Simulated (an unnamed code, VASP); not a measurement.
# TiRh in two plane-wave programs, part 2 of 2

Aim: how closely do two programs agree when they are given the same cell, functional and k mesh? The cell is taken from a series of runs on this material, whose earlier steps may have relaxed, scaled, displaced or heated it; both programs get it as it stands.

VASP 6.6.1 and the unnamed code.

So far: The structure; VASP: relaxation of cell and atoms, LDA.

**3. The unnamed code: relaxation of cell and atoms, LDA**

Level of this step: the unnamed code beside VASP: Kohn-Sham DFT, plane waves, LDA (unnamed code).

The unnamed code runs on its default PAW (the set named soft_2) files.

The same cell, functional (in two slightly different forms), mesh and smearing now go to the unnamed code, which takes its cutoff from its data sets.

File input.yaml:

```yaml
crystal:
  lattice:
    - [3.115202, 0.0, 0.0]
    - [0.0, 3.115202, 0.0]
    - [0.0, 0.0, 3.115202]
  atoms:
    - { symbol: Ti, position: [0.5, 0.5, 0.5] }
    - { symbol: Rh, position: [0.0, 0.0, 0.0] }
kpoints:
  mp_grid: { grid: [6, 6, 6] }
hamiltonian:
  xc: lda
scf:
  occupations: { method: gaussian, width: 0.1 }
output:
  forces: true
  stress: true
  eigenvalues: true
relax:
  adjacent_minimum: "off"
  f_tol: 0.05
  max_steps: 80
  cell: { stress_tol: 0.5 }
```

Command:

```
$ dft run input.yaml --threads 2 --pin off --max-ram 5120MiB --backend cpu --events-out ev --progress --plain --runs-dir out
```

Numbers of over 12 decimals in the logs are rounded to 6 here.

The log of the run:

```text
The last accepted step is kept in <dir> (removed where the run ends without a failure and the disk answers)
Engine: dft, x86_64-unknown-linux-gnu
Pseudopotentials: kind: paw
Pseudopotential: Ti, paw, valence charge 12, recommended cutoff 420 eV (normal), Ti.paw
Pseudopotential: Rh, paw, valence charge 17, recommended cutoff 420 eV (normal), Rh.paw
Functional definition: SPW92
  exchange = slater_x
  correlation = pw_c
Crystal: 2 atoms, lattice volume = 30.231 Å³
Basis set: ecut = 420 eV, 619 PW (Γ)
Bands: 19, of which v1, the nominal top of the filled ones, is band 15 counted from 1 (14 counted from 0)
Symmetry: 48 space group operations
Space group: Pm-3m (ITA 221), of the structure as read, at distance tolerance 3.1e-5 Å
k-points: 20 of 216
Non-local potential: Ti, projectors of the file, l = 0: 3, l = 1: 2, l = 2: 3, l = 3: 1
Non-local potential: Rh, projectors of the file, l = 0: 3, l = 1: 2, l = 2: 2, l = 3: 1
PAW form: soft (Blöchl's): semilocal exchange-correlation on the pseudo side does not see the compensation charge
PAW frozen core: Ti, regenerated for the run's functional, and the local potential with it (the file was generated under x = pbe(κ = 0.804, μ = 0.219515), c = pbe(β = 0.066725))
PAW frozen core: Rh, regenerated for the run's functional, and the local potential with it (the file was generated under x = pbe(κ = 0.804, μ = 0.219515), c = pbe(β = 0.066725))
PAW one-centre angular grid: Ti, 590 points (default); XC on 64 Gauss nodes
PAW one-centre angular grid: Rh, 590 points (default); XC on 64 Gauss nodes
Initial density: superposition of atomic densities (neutral atoms: chi_scale 0, normalization atom), corrected by the library's trained network
Initial wavefunctions: pseudopotential atomic-orbital guess
Functional: x = slater, c = lda
SCF iter   1: F=—  HF=-8730.347033 eV  |F-HF|=—  |Δ(HF+E_count)|=         —  Δρ=1.27e-2  dr2=5.87e-2  ethr=1.77e-3  ⟨swp⟩=4.3  Hψ=1472  notcnv=0
preconditioner: auto → none  [metal: Δε(μ)=0.033 eV  Ē_g=4.502 eV  σ=0.100 eV  W_gap=0.18  n_scr=6 (ndim 8)  ℏωp=24.4 eV  f_vac=0.000  D(μ)=3.07/eV (n_scr^D=32)  sad-step TF]
SCF iter   2: F=—  HF=-8730.341760 eV  |F-HF|=—  |Δ(HF+E_count)|=   5.27e-3  Δρ=7.35e-3  dr2=2.37e-2  ethr=2.02e-4  ⟨swp⟩=2.0  Hψ=616  notcnv=0  defer=3
SCF iter   3: F=—  HF=-8730.339183 eV  |F-HF|=—  |Δ(HF+E_count)|=   2.58e-3  Δρ=1.82e-3  dr2=1.59e-3  ethr=8.16e-5  ⟨swp⟩=1.1  Hψ=381  notcnv=0  defer=3
SCF iter   4: F=—  HF=-8730.339075 eV  |F-HF|=—  |Δ(HF+E_count)|=   1.08e-4  Δρ=2.99e-4  dr2=1.57e-5  ethr=5.48e-6  ⟨swp⟩=1.6  Hψ=400  notcnv=0  defer=3
SCF iter   5: F=—  HF=-8730.339081 eV  |F-HF|=—  |Δ(HF+E_count)|=   6.10e-6  Δρ=3.16e-5  dr2=3.60e-7  ethr=5.43e-8  ⟨swp⟩=2.1  Hψ=523  notcnv=0  defer=3
SCF iter   6: F=-8730.339081 eV  HF=-8730.339081 eV  |F-HF|=1.16e-9  |Δ(HF+E_count)|=   2.35e-8  Δρ=4.27e-6  dr2=2.09e-9  ethr=3.45e-10  ⟨swp⟩=4.9  Hψ=1390  notcnv=0
SCF 1 converged in 6 iterations: F = -8730.339081 eV  dr2 = 2.09e-9
  greatest PAW one-centre occupation: 1.000 electrons in one spin orbital (limit 2), on the Rh atom at site 1 (counted from 0), in its partial waves of l = 0
relax step   1: F+E_penalty+E_count = -8730.33908081 eV  Δ(F+E_penalty+E_count) = +0.000e0 eV  max|allowed force component| = 1.887e-29 eV/Å  Δτ_max = 0.0000 Å  P = -12.847 GPa  Ω = 30.231 Å³  (6 SCF iters, dr2 threshold 1.00e-7 eV, accepted)
[...]
relax step   2: F+E_penalty+E_count = -8730.33685672 eV  Δ(F+E_penalty+E_count) = +2.224e-3 eV  max|allowed force component| = 2.038e-30 eV/Å  Δτ_max = 0.0000 Å  P = +16.609 GPa  Ω = 26.481 Å³  energy of the carried Pulay correction = +1.599e-3 eV  (7 SCF iters, dr2 threshold 2.00e-7 eV, rejected (line search))
[...]
relax step   3: F+E_penalty+E_count = -8730.42237095 eV  Δ(F+E_penalty+E_count) = -8.329e-2 eV  max|allowed force component| = 4.470e-30 eV/Å  Δτ_max = 0.0000 Å  P = -1.575 GPa  Ω = 28.473 Å³  energy of the carried Pulay correction = +7.241e-4 eV  (8 SCF iters, accepted)
[...]
relax step   4: F+E_penalty+E_count = -8730.42346955 eV  Δ(F+E_penalty+E_count) = -1.099e-3 eV  max|allowed force component| = 5.292e-30 eV/Å  Δτ_max = 0.0000 Å  P = +0.190 GPa  Ω = 28.243 Å³  energy of the carried Pulay correction = +8.219e-4 eV  (6 SCF iters, dr2 threshold 2.00e-7 eV, accepted)
[...]
relax step   5: F+E_penalty+E_count = -8730.42278502 eV  Δ(F+E_penalty+E_count) = +6.845e-4 eV  max|allowed force component| = 1.709e-30 eV/Å  Δτ_max = 0.0000 Å  P = +0.175 GPa  Ω = 28.243 Å³  stress off target by 1.75e-1 GPa  SCF on the basis re-selected at this cell (its energy is not comparable with the rows above)  (6 SCF iters)
basis re-selected at this cell: Δ(F+E_penalty+E_count) = +6.845e-4 eV, ΔP = -0.015 GPa vs the last step (what re-selecting the basis moved, of the pressure what is left beyond the Pulay correction that the steps carried, after the strain that the cell walked since its last selection, with what the two solves' SCF thresholds leave and, on support functions, any second-order correction that the steps lacked; it is no m [...]
SCF converged after 6 iterations
Free energy (F): -8730.422785 eV
Harris-Foulkes:  -8730.422785 eV  (|F-HF|=1.82e-12)
Internal energy: -8730.408153 eV  (E = F + TS)
E sigma→0 (E₀):  -8730.415469 eV
Entropy (-TS):   -0.014632 eV (-7.316 meV/atom)
Fermi energy:    19.449025 eV
--- Per-component energies (eV) ---
  E_band       = -231.108695
  E_kinetic    = 849.497908
  E_local      = -2380.376455  (includes V_loc(G=0)·N_el)
  E_nonlocal   = 371.449697
  E_hartree    = 888.160640
  E_xc         = -319.304206
  E_vxc        = -402.455853  (∫ρ·V_xc dr)
  E_paw        = -4462.704199  (= ΣΔE_a)
  E_vpaw       = -445.546148  (= ΣTr[D̂ρ^β])
  E_aug_tail   = 0.000871  (compensation charges beyond the density's cutoff)
  E_ewald      = -3678.080842
  E_core_change = 0.948433  (= ΣΔE_core)
  E_smearing   = -0.014632  (= −TS)
  E_closure    = -0.000000  (closes the sum)
  Σ components = -8730.422785   (vs F -8730.422785, Δ=0.00e0)
--- Forces (eV/Å), atoms counted from 1 ---
  atom   1  Ti     0.00000000    -0.00000000     0.00000000
  atom   2  Rh    -0.00000000    -0.00000000     0.00000000
  max |Σ_I F_I| component: 3.94e-30 eV/Å
--- Stress (GPa, compression-positive) ---
        0.174888      -0.000000      -0.000000
       -0.000000       0.174888      -0.000000
       -0.000000      -0.000000       0.174888
  P = ⅓ Tr σ = 0.1749 GPa (1.749 kbar)
--- Band table (eV; the first three rows and the last of 20) ---
  k-point 0: bands = [... 11 lower, 17.0112, 17.0112, 17.0112, 20.3506, 20.3506, 22.1855, 22.1855, 22.1855]
  k-point 1: bands = [... 11 lower, 16.9268, 16.9268, 17.1635, 19.9023, 20.5053, 21.4013, 21.4013, 21.9411]
  k-point 2: bands = [... 11 lower, 16.7824, 16.7824, 17.5195, 18.8796, 20.2560, 20.2560, 20.6278, 21.4048]
  k-point 19: bands = [... 11 lower, 17.5628, 17.5628, 17.5628, 18.7412, 18.7412, 22.1004, 22.1004, 28.0889]
--- Relaxed structure (4 steps of the walk, 3 accepted, 1 SCFs on fresh bases) ---
  F+E_penalty+E_count = -8730.42278502 eV   max|allowed force component| = 1.709e-30 eV/Å   (the final SCF, on the basis selected at the relaxed cell)
  cell:  # Å, volume = 28.2431 Å³
    - [3.045352, 0, 0]
    - [0, 3.045352, 0.0]
    - [0, 0.0, 3.045352]
  atoms:
    - { symbol: Ti, position: [0.5, 0.5, 0.5] }
    - { symbol: Rh, position: [0, 0, 0] }
```

Wall time 2 s (2 threads of Intel Xeon Platinum 8488C (Sapphire Rapids), shared host); peak memory 0.36 GiB.

In the SCF lines HF is the Harris–Foulkes energy and dr2 the Hartree energy of the density residual, in eV; the loop may stop once dr2 is under the threshold and the program's other checks hold. Hψ counts applications of the Hamiltonian.

**4. Differences**

Known differences besides the potentials themselves: the two LDA forms differ slightly; the data sets hold 29 valence electrons in the unnamed code (on its default PAW (the set named soft_2) files) and 27 in VASP; the cutoff is 420 eV in the unnamed code and 600 eV in VASP; VASP's log shows a relativistic correction to its local exchange, the unnamed code's none; the unnamed code adds a Pulay correction to the stress that steers its cell, VASP none. Total energies have different zeros and are not compared.

Compared:

```csv
quantity,unnamed code,VASP,difference
volume (Å³),28.24,28.38,-0.48 %
"edge a after relaxation, in the typed setting (Å)",3.045,3.050,-0.16 %
```

**5. Outcome**

```yaml
difference_in_volume_relaxation_of_cell_and_atoms_lda: -0.48 %
```

In words: The difference in volume is -0.48 % (relaxation of cell and atoms, LDA), within the 1.2 % picked in this series as the mark of a large difference, as far as the stopping tolerances let one tell. The data sets hold unlike numbers of valence electrons (29 in the unnamed code and 27 in VASP), so part of the differences may come from the potentials. How closely two codes agree says nothing of how well the functional describes the real material.

[Lines on the potential files, build, host, timing and source positions are cut from VASP's logs without a mark.]

[Logs are printed without paths, hosts, clocks, repeated set-up lines and the standing remarks that a program may print on its own settings, such as how far it seeks lower states.]

[Hosts, paths, dates, database ids (printed as entryN), source tags and the programs' standing remarks are cut or masked in the printed files.]

[VASP runs that did not converge can be left out without a line of their own.]
